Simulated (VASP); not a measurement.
# BRh (P6_3/mmc) in VASP: notebook

Aim: see how the results for BRh move with the level of theory and the settings. Levels: BLYP, LDA, PBEsol. Tasks: single point.

All numbers are computed with VASP 6.6.1; they aren't measurements. Logs are shortened: lines on timing, memory, paths and dates and some standing lists are left out, and cuts for length are marked.

### Step 1. The structure

Symmetry: P6_3/mmc, No. 194, hexagonal system. Conventional cell: a = 3.377 Å, b = 3.377 Å, c = 4.096 Å, α = 90.00°, β = 90.00°, γ = 120.00°. B (site symmetry -3m) is surrounded by 2 B at 2.05 Å and 6 Rh at 2.20 Å. Around Rh (site symmetry -6m2) lie 6 B at 2.20 Å.

The cell comes from a database or a generator and needn't be the stable form of this composition.

### Step 2. Single point, BLYP

INCAR

```
SYSTEM = BRh
PREC = Accurate
ENCUT = 520
EDIFF = 1E-7
ISMEAR = -1
SIGMA = 0.1
LREAL = .False.
LASPH = .True.
NELM = 100
ALGO = Normal
ISIF = 2
LWAVE = .False.
LCHARG = .False.
GGA = B5
ALDAX = 1.0
AGGAX = 1.0
AGGAC = 1.0
ALDAC = 0.0
NBANDS = 26
```

KPOINTS

```
Automatic mesh
0
Gamma
  8 8 6
  0 0 0
```

POSCAR

```
BRh
1.0
    3.3770700000      0.0000000000      0.0000000000
   -1.6885350000      2.9246290000      0.0000000000
    0.0000000000      0.0000000000      4.0956850000
B Rh
2 2
Direct
    0.0000000000      0.0000000000      0.0000000000
    0.0000000000      0.0000000000      0.5000000000
    0.6666666667      0.3333333333      0.7500000000
    0.3333333333      0.6666666667      0.2500000000
```

Potentials or basis: VASP PAW PBE potentials, release 64 (B, Rh_pv).

Run with:

```
> cat potpaw_PBE.64/B/POTCAR potpaw_PBE.64/Rh_pv/POTCAR > POTCAR
> mpirun -np 1 vasp_std > vasp.out
```

OUTCAR:

```text
SYSTEM = BRh
   PREC = Accurate
   ENCUT = 520
   EDIFF = 1E-7
   ISMEAR = -1
   LREAL = .False.
   LASPH = .True.
   NELM = 100
   ISIF = 2
   GGA = B5

 ion  position               nearest neighbor table
   1  0.000  0.000  0.000-   2 2.05   2 2.05   4 2.20   3 2.20   3 2.20   4 2.20   3 2.20   4 2.20

   2  0.000  0.000  0.500-   1 2.05   1 2.05   4 2.20   3 2.20   3 2.20   4 2.20   3 2.20   4 2.20

   3  0.667  0.333  0.750-   1 2.20   2 2.20   1 2.20   2 2.20   1 2.20   2 2.20   4 2.83   4 2.83
                             4 2.83   4 2.83   4 2.83   4 2.83
   4  0.333  0.667  0.250-   1 2.20   2 2.20   1 2.20   2 2.20   1 2.20   2 2.20   3 2.83   3 2.83
                             3 2.83   3 2.83   3 2.83   3 2.83

  LATTYP: Found a hexagonal cell.
 ALAT       =     3.3770700000
 C/A-ratio  =     1.2127924503

  Lattice vectors:

 A1 = (   3.3770700000,   0.0000000000,   0.0000000000)
 A2 = (  -1.6885350000,   2.9246290000,   0.0000000000)
 A3 = (   0.0000000000,   0.0000000000,   4.0956850000)

Analysis of symmetry for initial positions (statically):
=====================================================================
 Subroutine PRICEL returns:
 Original cell was already a primitive cell.

 Routine SETGRP: Setting up the symmetry group for a
 hexagonal supercell.

 Subroutine GETGRP returns: Found 24 space group operations
 (whereof 12 operations were pure point group operations)
 out of a pool of 24 trial point group operations.

The static configuration has the point symmetry D_3d.
 The point group associated with its full space group is D_6h.

Analysis of symmetry for dynamics (positions and initial velocities):
=====================================================================
 Subroutine PRICEL returns:
 Original cell was already a primitive cell.

 Routine SETGRP: Setting up the symmetry group for a
 hexagonal supercell.

 Subroutine GETGRP returns: Found 24 space group operations
 (whereof 12 operations were pure point group operations)
 out of a pool of 24 trial point group operations.

The dynamic configuration has the point symmetry D_3d.
 The point group associated with its full space group is D_6h.

 Subroutine INISYM returns: Found 24 space group operations
 (whereof 12 operations are pure point group operations),
 and found     1 'primitive' translations

----------------------------------------------------------------------------------------

[... 95 lines left out ...]
   NELM   =    100;   NELMIN=  2; NELMDL= -5     # of ELM steps
   EDIFF  = 0.1E-06   stopping-criterion for ELM
   LREAL  =      F    real-space projection
   EDIFFG = 0.1E-05   stopping-criterion for IOM
   NSW    =      0    number of steps for IOM
   IBRION =     -1    ionic relax: 0-MD 1-quasi-New 2-CG
   NFREE  =      0    steps in history (QN), initial steepest desc. (CG)
   ISIF   =      2    stress and relaxation
   ISYM   =      2    0-nonsym 1-usesym 2-fastsym
   POTIM  = 0.5000    time-step for ionic-motion
   TEBEG  =    0.0;   TEEND  =   0.0 temperature during run
   PSTRESS=    0.0 pullay stress
   NELECT =      36.0000    total number of electrons
   NUPDOWN=      -1.0000    fix difference up-down
   EMIN   =  10.00;   EMAX   =-10.00  energy-range for DOS
   EFERMI =   0.00;   METHOD = LEGACY
   ISMEAR =    -1;   SIGMA  =   0.10  broadening in eV -4-tet -1-fermi 0-gaus
   EFERMI_NEDOS =   21; number of points for ismear=-14 and -15
   IALGO  =     38    algorithm
   IMIX   =      4    mixing-type and parameters
     AMIX     =   0.40;   BMIX     =  1.00
     AMIX_MAG =   1.60;   BMIX_MAG =  1.00
  volume/ion in A,a.u.               =      10.11        68.25
  Fermi-wavevector in a.u.,A,eV,Ry     =   1.574695  2.975743 33.737895  2.479665
  Thomas-Fermi vector in A             =   2.675791
   LORBIT       =      0    0 simple, 1 ext, 2 COOP (PROOUT), +10 PAW based schemes
   GGA     = B5    functional components
   LHFCALC =     F    Hartree Fock is set to
   AEXX    =    0.0000 exact exchange contribution
   IVDW    =     0    specifies the selected vdW correction
   LEPSILON=     F    determine dielectric tensor
   LRPA    =     F    only Hartree local field effects (RPA)
 non-spin polarized calculation
  energy-cutoff  :      520.00
  volume of cell :       40.45
 maximum number of plane-waves:      1108
 NGX is ok and might be reduce to    28
   NGX = 13   NGY = 13   NGZ = 15

 number of electron      36.0000010 magnetization

 Free energy of the ion-electron system (eV)
  ---------------------------------------------------
  ext. energy  EPLUGINS =         0.00000000
  ---------------------------------------------------
  free energy    TOTEN  =       -25.47911506 eV

  energy without entropy =      -25.46079911  energy(sigma->0) =      -25.46995708

 E-fermi :  11.5939     XC(G=0): -12.8028

 val. band max:       11.5790252153   @ k =   0.0000   0.0000   0.0000
 cond. band min:      11.6318067176   @ k =   0.1250   0.1250   0.0000
 fundamental gap:      0.0527815024
 Fermi energy:        11.5939043267

 k-point     1 :       0.0000    0.0000    0.0000
  band No.  band energies     occupation
      1     -35.4538      2.00000
      2     -35.4538      2.00000
      3     -35.3411      2.00000
      4     -35.3411      2.00000
      5     -35.3241      2.00000
      6     -34.9665      2.00000
[... 685 lines left out ...]
     25      21.2993      0.00000
     26      22.0217      0.00000

 [... further k-points ...]

------------------------ aborting loop because EDIFF is reached ----------------------------------------

  FORCE on cell =-STRESS in cart. coord.  units (eV):
  Direction    XX          YY          ZZ          XY          YZ          ZX
  --------------------------------------------------------------------------------------
  -------------------------------------------------------------------------------------
  Total        3.8175368      3.8175383      4.1647813     -0.0000000      0.0000000      0.0000000
  in kB      151.2016127    151.2016737    164.9549653     -0.0000000      0.0000000      0.0000000
  external PRESSURE =     155.7860839 kB  Pullay stress =       0.0000000 kB

 VOLUME and BASIS-vectors are now :
 -----------------------------------------------------------------------------
  energy-cutoff  :      520.00
  volume of cell :       40.45
      direct lattice vectors                 reciprocal lattice vectors
     3.377070000  0.000000000  0.000000000     0.296114679  0.170961855  0.000000000
    -1.688535000  2.924629000  0.000000000     0.000000000  0.341923711  0.000000000
     0.000000000  0.000000000  4.095685000     0.000000000  0.000000000  0.244159402

 POSITION                                       TOTAL-FORCE (eV/Angst)
 -----------------------------------------------------------------------------------
      0.00000      0.00000      0.00000        -0.000000      0.000000      0.000000
      0.00000      0.00000      2.04784        -0.000000      0.000000      0.000000
      1.68854      0.97488      3.07176        -0.000000      0.000000     -0.000000
     -0.00000      1.94975      1.02392         0.000000     -0.000000      0.000000
 -----------------------------------------------------------------------------------
    total drift:                                0.000000     -0.000000     -0.000000

  FREE ENERGIE OF THE ION-ELECTRON SYSTEM (eV)
  ---------------------------------------------------
  free  energy   TOTEN  =       -25.4791150578 eV

  energy  without entropy=      -25.4607991074  energy(sigma->0) =      -25.46995708
```

Run time: 40 s. Hardware: 1 thread of Intel Xeon Platinum 8375C at 2.90GHz (Ice Lake), shared host; peak memory 0.18 GiB.

Results:

```
Free energy            : -25.4791 eV
Pressure               : 15.6 GPa
Band gap on the k mesh : none (metal or under the smearing width)
```

Caveat: so large a pressure means that the cell lies far from this level's equilibrium, or that cutoff or potentials fall short; the potentials were made for another functional, which shifts forces and pressure.

### Step 3. Single point, LDA

INCAR

```
SYSTEM = BRh
PREC = Accurate ; ENCUT = 520
EDIFF = 1E-7 ; ISMEAR = -1
SIGMA = 0.1 ; LREAL = .False.
LASPH = .True. ; NELM = 100
ALGO = Normal ; ISIF = 2
LWAVE = .False. ; LCHARG = .False.
GGA = CA ; NBANDS = 26
```

KPOINTS

```
regular mesh
0
Gamma
  8 8 6
  0 0 0
```

POSCAR is that of step 2.

Potentials or basis: VASP PAW LDA potentials, release 64 (B, Rh_pv).

Run with:

```
> cat potpaw_LDA.64/B/POTCAR potpaw_LDA.64/Rh_pv/POTCAR > POTCAR
> mpirun -np 1 vasp_std > vasp.out
```

Run time: 29 s. Hardware: 1 thread of Intel Xeon Platinum 8375C at 2.90GHz (Ice Lake), shared host; peak memory 0.16 GiB.

The run converged. Its results:

| Property | Result |
| --- | --- |
| Free energy | -33.9350 eV |
| Pressure | -9.4 GPa |
| Band gap on the k mesh | none (metal or under the smearing width) |

Stress tensor (GPa, compression positive):
```
-9.69  0.00  0.00
 0.00 -9.69  0.00
 0.00  0.00 -8.88
```

Levels at points of the mesh, in eV from the Fermi level:
| k point | band 14 | band 15 | band 16 | band 17 | band 18 | band 19 | band 20 | band 21 | band 22 | band 23 |
| --- | --- | --- | --- | --- | --- | --- | --- | --- | --- | --- |
| (0.00, 0.00, 0.00) | -3.38 | -3.38 | -2.84 | -2.84 | -2.24 | -0.01 | 5.69 | 5.69 | 6.28 | 6.52 |
| (0.50, 0.00, 0.00) | -3.76 | -1.98 | -1.93 | -1.22 | -0.73 | -0.39 | 1.22 | 3.28 | 4.77 | 7.67 |
| (0.00, 0.00, 0.50) | -3.06 | -1.71 | -1.71 | -1.71 | -1.71 | 4.57 | 4.57 | 4.63 | 4.63 | 4.63 |
| (0.50, 0.00, 0.50) | -4.28 | -2.59 | -2.59 | -1.81 | -1.81 | 0.85 | 0.85 | 4.15 | 4.15 | 7.02 |

### Step 4. Single point, PBEsol

INCAR

```
SYSTEM = BRh
PREC     = Accurate       ! precision mode
ENCUT    = 520            ! plane-wave cutoff, eV
EDIFF    = 1E-6           ! SCF threshold, eV
ISMEAR   = -1             ! smearing method
SIGMA    = 0.1            ! smearing width, eV
LREAL    = .False.        ! projectors in reciprocal space
LASPH    = .True.         ! aspherical terms in the spheres
NELM     = 60             ! most SCF steps
ALGO     = Normal         ! electronic algorithm
ISIF     = 2              ! what is computed and relaxed
LWAVE    = .False.        ! write WAVECAR
LCHARG   = .False.        ! write CHGCAR
GGA      = PS             ! functional
NBANDS   = 26             ! bands
```

KPOINTS is that of step 3.

POSCAR is that of step 3.

Potentials or basis: VASP PAW PBE potentials, release 64 (B, Rh_pv).

Run with:

```
> cat potpaw_PBE.64/B/POTCAR potpaw_PBE.64/Rh_pv/POTCAR > POTCAR
> mpirun -np 1 vasp_std > vasp.out
```

It took 38 s on 1 thread of Intel Xeon Platinum 8375C at 2.90GHz (Ice Lake), shared host; peak memory 0.18 GiB.

It converged, with:

| Property | Result |
| --- | --- |
| Free energy | -32.0870 eV |
| Pressure | -4.4 GPa |
| Band gap on the k mesh | none (metal or under the smearing width) |

Stress tensor (GPa, compression positive):
```
-4.49  0.00  0.00
 0.00 -4.49  0.00
 0.00  0.00 -4.10
```

Levels at points of the mesh, in eV from the Fermi level:
| k point | band 14 | band 15 | band 16 | band 17 | band 18 | band 19 | band 20 | band 21 | band 22 | band 23 |
| --- | --- | --- | --- | --- | --- | --- | --- | --- | --- | --- |
| (0.00, 0.00, 0.00) | -3.38 | -3.38 | -2.82 | -2.82 | -2.25 | 0.01 | 5.74 | 5.74 | 6.24 | 6.60 |
| (0.50, 0.00, 0.00) | -3.75 | -1.98 | -1.93 | -1.22 | -0.73 | -0.38 | 1.24 | 3.31 | 4.72 | 7.78 |
| (0.00, 0.00, 0.50) | -3.07 | -1.70 | -1.70 | -1.70 | -1.70 | 4.61 | 4.61 | 4.69 | 4.69 | 4.69 |
| (0.50, 0.00, 0.50) | -4.29 | -2.58 | -2.58 | -1.81 | -1.81 | 0.86 | 0.86 | 4.18 | 4.18 | 7.06 |

Caveat: the PAW data sets were made with another functional, which shifts forces and pressure a little.

### Step 5. Summary

| level | potentials or basis | gap on the mesh (eV) | pressure (GPa) |
| --- | --- | --- | --- |
| BLYP | VASP PAW PBE potentials, release 64 (B, Rh_pv) | none | 15.6 |
| LDA | VASP PAW LDA potentials, release 64 (B, Rh_pv) | none | -9.4 |
| PBEsol | VASP PAW PBE potentials, release 64 (B, Rh_pv) | none | -4.4 |

Alike in all rows: task single point; no spin polarisation; cell as given; k mesh 8 × 8 × 6; cutoff (eV) 520; smearing fermi-dirac 0.1 eV.

Caveats: so large a pressure means that the cell lies far from this level's equilibrium, or that cutoff or potentials fall short (some runs); the potentials were made for another functional, which shifts forces and pressure (some runs); the PAW data sets were made with another functional, which shifts forces and pressure a little (some runs).

Total energies depend on the potentials used, so only differences within one code and one set of settings carry meaning.
